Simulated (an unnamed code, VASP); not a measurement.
# MoS2: VASP beside the unnamed code

One calculation is typed for both programs; each brings its own data sets. How far apart do they land? The cell is taken from a series of runs on this material, whose earlier steps may have relaxed, scaled, displaced or heated it; both programs get it as it stands.

Program: the unnamed code. Level of theory: plane waves, with VASP 6.6.1 beside it; PBEsol. Results are calculated unless marked as measured.

## (1) Starting point

It takes space group R3m (No. 160, trigonal). Conventional cell: a = 3.143 Å, b = 3.143 Å, c = 18.845 Å, α = 90.00°, β = 90.00°, γ = 120.00°. Mo has 6 S at 2.39 Å nearest. S has 3 Mo at 2.39 Å nearest. Nearest to S lie 3 Mo at 2.39 Å. Farther neighbours and most contacts between anions are not listed.

## (2) the unnamed code: zone-centre phonons, PBEsol

The unnamed code runs on its default PAW (the set named soft_2) files.

Second derivatives magnify differences that forces hide, and they need a tight electronic threshold.

The input, input.yaml:

```yaml
crystal:
  lattice:
    - [1.5715565386, 0.9073384205, 6.2818310899]
    - [-1.5715565386, 0.9073384205, 6.2818310899]
    - [0.0, -1.8146773514, 6.2818310162]
  atoms:
    - { symbol: Mo, position: [1.0001015299, 0.0001015299, 0.0001015299] }
    - { symbol: S, position: [0.2507717686, 0.2507717686, 0.2507717686] }
    - { symbol: S, position: [0.4161267015, 0.4161267015, 0.4161267015] }
total_charge: 0.06
kpoints:
  mp_grid: { grid: [12, 12, 12] }
hamiltonian:
  xc: pbesol
scf:
  occupations: { method: fermi_dirac, width: 0.05 }
  n_extra_bands: 9
output:
  eigenvalues: true
phonons:
  method: dfpt
```

On the command line:

```sh
$ dft run input.yaml --threads 4 --pin off --max-ram 8192MiB --backend cpu --events-out ev --progress --plain --runs-dir out
```

Numbers of over 12 decimals in the logs are rounded to 6 here.

The program printed:

```text
scf.n_extra_bands = 9 over 13 filled bands (N_el = 25.9): the run solves 22 bands
Engine: dft, aarch64-unknown-linux-gnu
Pseudopotentials: kind: paw
Pseudopotential: Mo, paw, valence charge 14, recommended cutoff 420 eV (normal), Mo.paw
Pseudopotential: S, paw, valence charge 6, recommended cutoff 420 eV (normal), S.paw
Functional definition: PBEsol
  exchange = pbesol_x
  correlation = pbesol_c
Crystal: 3 atoms, lattice volume = 53.745 Å³
Basis set: ecut = 420 eV, 1029 PW (Γ), exchange–correlation on 90×90×90 points (8 copies of the dense FFT grid, shifted against one another)
Bands: 22, of which v1, the nominal top of the filled ones, is band 13 counted from 1 (12 counted from 0)
Symmetry: 6 space group operations
k-points: 476 of 1728 (irreducible under 2 space group operations, time reversal used)
Non-local potential: Mo, projectors of the file, l = 0: 3, l = 1: 2, l = 2: 2, l = 3: 1
Non-local potential: S, projectors of the file, l = 0: 2, l = 1: 2, l = 2: 2
PAW form: soft (Blöchl's): semilocal exchange-correlation on the pseudo side does not see the compensation charge
PAW frozen core: Mo, regenerated for the run's functional, and the local potential with it (the file was generated under x = pbe(κ = 0.804, μ = 0.219515), c = pbe(β = 0.066725))
PAW frozen core: S, regenerated for the run's functional, and the local potential with it (the file was generated under x = pbe(κ = 0.804, μ = 0.219515), c = pbe(β = 0.066725))
PAW one-centre angular grid: Mo, 590 points (default); XC on 64 Gauss nodes
PAW one-centre angular grid: S, 110 points (default); XC on 64 Gauss nodes
Initial density: superposition of atomic densities (neutral atoms scaled as one to the charged cell's electrons: chi_scale 0, normalization atom), corrected by the library's trained network
Initial wavefunctions: pseudopotential atomic-orbital guess
Functional: x = pbesol(κ = 0.804, μ = 0.123457), c = pbesol(β = 0.046)
SCF iter   1: F=—  HF=-6670.817435 eV  |F-HF|=—  |Δ(HF+E_count)|=         —  Δρ=1.24e-2  dr2=2.10e-1  ethr=1.77e-3  ⟨swp⟩=6.1  Hψ=57678  notcnv=0  defer=38
preconditioner: auto → Kerker (q_TF=auto, 2.416 Å⁻¹)  [metal: Δε(μ)=0.061 eV  Ē_g=11.673 eV  σ=0.050 eV  W_gap=0.29  n_scr=16 (ndim 8)  ℏωp=21.5 eV  f_vac=0.021  D(μ)=0.19/eV (n_scr^D=0)]
SCF iter   2: F=—  HF=-6670.793999 eV  |F-HF|=—  |Δ(HF+E_count)|=   2.34e-2  Δρ=4.21e-3  dr2=1.10e-2  ethr=8.09e-4  ⟨swp⟩=2.0  Hψ=16183  notcnv=0  defer=1431
SCF iter   3: F=—  HF=-6670.793664 eV  |F-HF|=—  |Δ(HF+E_count)|=   3.34e-4  Δρ=2.22e-3  dr2=5.09e-3  ethr=4.25e-5  ⟨swp⟩=1.8  Hψ=10731  notcnv=0  defer=2305
SCF iter   4: F=—  HF=-6670.793104 eV  |F-HF|=—  |Δ(HF+E_count)|=   5.60e-4  Δρ=4.42e-4  dr2=3.33e-4  ethr=1.96e-5  ⟨swp⟩=2.0  Hψ=11276  notcnv=0  defer=2305
SCF iter   5: F=—  HF=-6670.793048 eV  |F-HF|=—  |Δ(HF+E_count)|=   5.56e-5  Δρ=1.46e-4  dr2=2.47e-5  ethr=1.28e-6  ⟨swp⟩=2.1  Hψ=10884  notcnv=0  defer=2305
SCF iter   6: F=—  HF=-6670.793059 eV  |F-HF|=—  |Δ(HF+E_count)|=   1.12e-5  Δρ=5.50e-5  dr2=2.90e-6  ethr=9.51e-8  ⟨swp⟩=2.0  Hψ=11633  notcnv=0  defer=2305
SCF iter   7: F=—  HF=-6670.793009 eV  |F-HF|=—  |Δ(HF+E_count)|=   5.03e-5  Δρ=1.22e-5  dr2=1.15e-7  ethr=1.12e-8  ⟨swp⟩=2.0  Hψ=12393  notcnv=0  defer=2305
SCF iter   8: F=—  HF=-6670.793009 eV  |F-HF|=—  |Δ(HF+E_count)|=   1.96e-7  Δρ=2.93e-6  dr2=5.39e-9  ethr=4.43e-10  ⟨swp⟩=2.0  Hψ=12262  notcnv=0  defer=2305
SCF iter   9: F=—  HF=-6670.793009 eV  |F-HF|=—  |Δ(HF+E_count)|=   1.28e-8  Δρ=8.67e-7  dr2=5.29e-10  ethr=2.08e-11  ⟨swp⟩=2.0  Hψ=12278  notcnv=0  defer=2305
SCF iter  10: F=—  HF=-6670.793009 eV  |F-HF|=—  |Δ(HF+E_count)|=  7.46e-10  Δρ=2.58e-7  dr2=5.21e-11  ethr=2.04e-12  ⟨swp⟩=2.1  Hψ=12142  notcnv=0  defer=2305
SCF iter  11: F=—  HF=-6670.793009 eV  |F-HF|=—  |Δ(HF+E_count)|=  3.46e-11  Δρ=1.02e-7  dr2=1.14e-11  ethr=1.00e-12  ⟨swp⟩=11.5  Hψ=59243  notcnv=0
SCF iter  12: F=-6670.793009 eV  HF=-6670.793009 eV  |F-HF|=3.64e-12  |Δ(HF+E_count)|=  9.09e-13  Δρ=3.94e-8  dr2=1.78e-12  ethr=1.00e-12  ⟨swp⟩=5.2  Hψ=34443  notcnv=0
SCF 1 converged in 12 iterations: F = -6670.793009 eV  dr2 = 1.78e-12
  greatest PAW one-centre occupation: 0.999 electrons in one spin orbital (limit 2), on the Mo atom at site 0 (counted from 0), in its partial waves of l = 0
DFPT response loops at Γ: preconditioner auto → Kerker (q_TF=auto, 2.416 Å⁻¹) (partly filled bands, converged f_vac=0.019); β = 1.00, the filter's whole step (`scf.mixing.beta` (0.50) is not read by the response loops under this deck's `scf.mixing.preconditioner`; to damp them name `kerker` or `kerker_dos`, under which they read `scf.mixing.beta`, and type it under 1.00, their step now; both keys bind the ground state too); Broyden in place of MSR1
SCF converged after 12 iterations
Free energy (F): -6670.793009 eV
Harris-Foulkes:  -6670.793009 eV  (|F-HF|=3.64e-12)
Internal energy: -6670.791083 eV  (E = F + TS)
E sigma→0 (E₀):  -6670.792046 eV
Entropy (-TS):   -0.001926 eV (-0.642 meV/atom)
Fermi energy:    10.211864 eV
--- Per-component energies (eV) ---
  E_band       = -161.341992
  E_kinetic    = 655.317643
  E_local      = -2057.423802  (includes V_loc(G=0)·N_el)
  E_nonlocal   = 201.192199
  E_hartree    = 798.991900
  E_xc         = -375.086573
  E_vxc        = -403.811190  (∫ρ·V_xc dr)
  E_paw        = -4311.794599  (= ΣΔE_a)
  E_vpaw       = -154.600612  (= ΣTr[D̂ρ^β])
  E_aug_tail   = 0.000030  (compensation charges beyond the density's cutoff)
  E_ewald      = -1582.321078
  E_core_change = 0.333198  (= ΣΔE_core)
  E_smearing   = -0.001926  (= −TS)
  E_closure    = -0.000000  (closes the sum)
  E_deformation_potential = 1.019378  (in the stress; not in F)
  Σ components = -6670.793009   (vs F -6670.793009, Δ=0.00e0)
--- Band table (eV; the first three rows and the last of 476) ---
  k-point 0: bands = [... 9 lower, 8.5625, 8.5625, 9.3530, 9.5040, 12.8877, 12.8877, 13.2585, 13.2585, ... 5 higher]
  k-point 1: bands = [... 9 lower, 8.1080, 8.3887, 9.4424, 9.6489, 12.7890, 12.8890, 13.0621, 13.1483, ... 5 higher]
  k-point 2: bands = [... 9 lower, 7.8693, 7.9817, 9.3796, 9.6055, 12.2336, 12.8591, 12.8954, 13.4847, ... 5 higher]
  k-point 475: bands = [... 9 lower, 7.4202, 8.5834, 8.5834, 10.6515, 12.9626, 12.9626, 13.1539, 13.1539, ... 5 higher]
--- Phonons (Γ-DFPT): 6 representative perturbations + reference, on 476 of 1728 k-points (Σ response iterations 18) ---
  k mesh reduced under 2 symmetry operations, with k and −k counted as one. Each operation leaves every solved perturbation unchanged. A smaller set is not used because it would not reduce the number of displacements times k-points to solve
  ASR residual: 5.885e-5 → 0.000e0 eV/Å²; symmetrization residual: 1.237e-5 eV/Å²
  ASR residual per site (eV/Å²): 5.89e-5 1.43e-5 1.93e-5
  Γ frequencies (cm⁻¹): 0.00 0.00 0.00 284.12 284.12 385.67 385.67 404.02 458.37
  non-analytic LO–TO correction: not included (Born effective charges unavailable; polar crystals: no LO–TO splitting at Γ)
```

Elapsed: 1.9 min, on 4 threads of Arm Neoverse V2, shared host; peak memory 1.6 GiB.

(Part 1 of 2 ends here.)

[Lines on the potential files, build, host, timing and source positions are cut from VASP's logs without a mark.]

[Logs are printed without paths, hosts, clocks, repeated set-up lines and the standing remarks that a program may print on its own settings, such as how far it seeks lower states.]

[Hosts, paths, dates, database ids (printed as entryN), source tags and the programs' standing remarks are cut or masked in the printed files.]

[VASP runs that did not converge can be left out without a line of their own.]
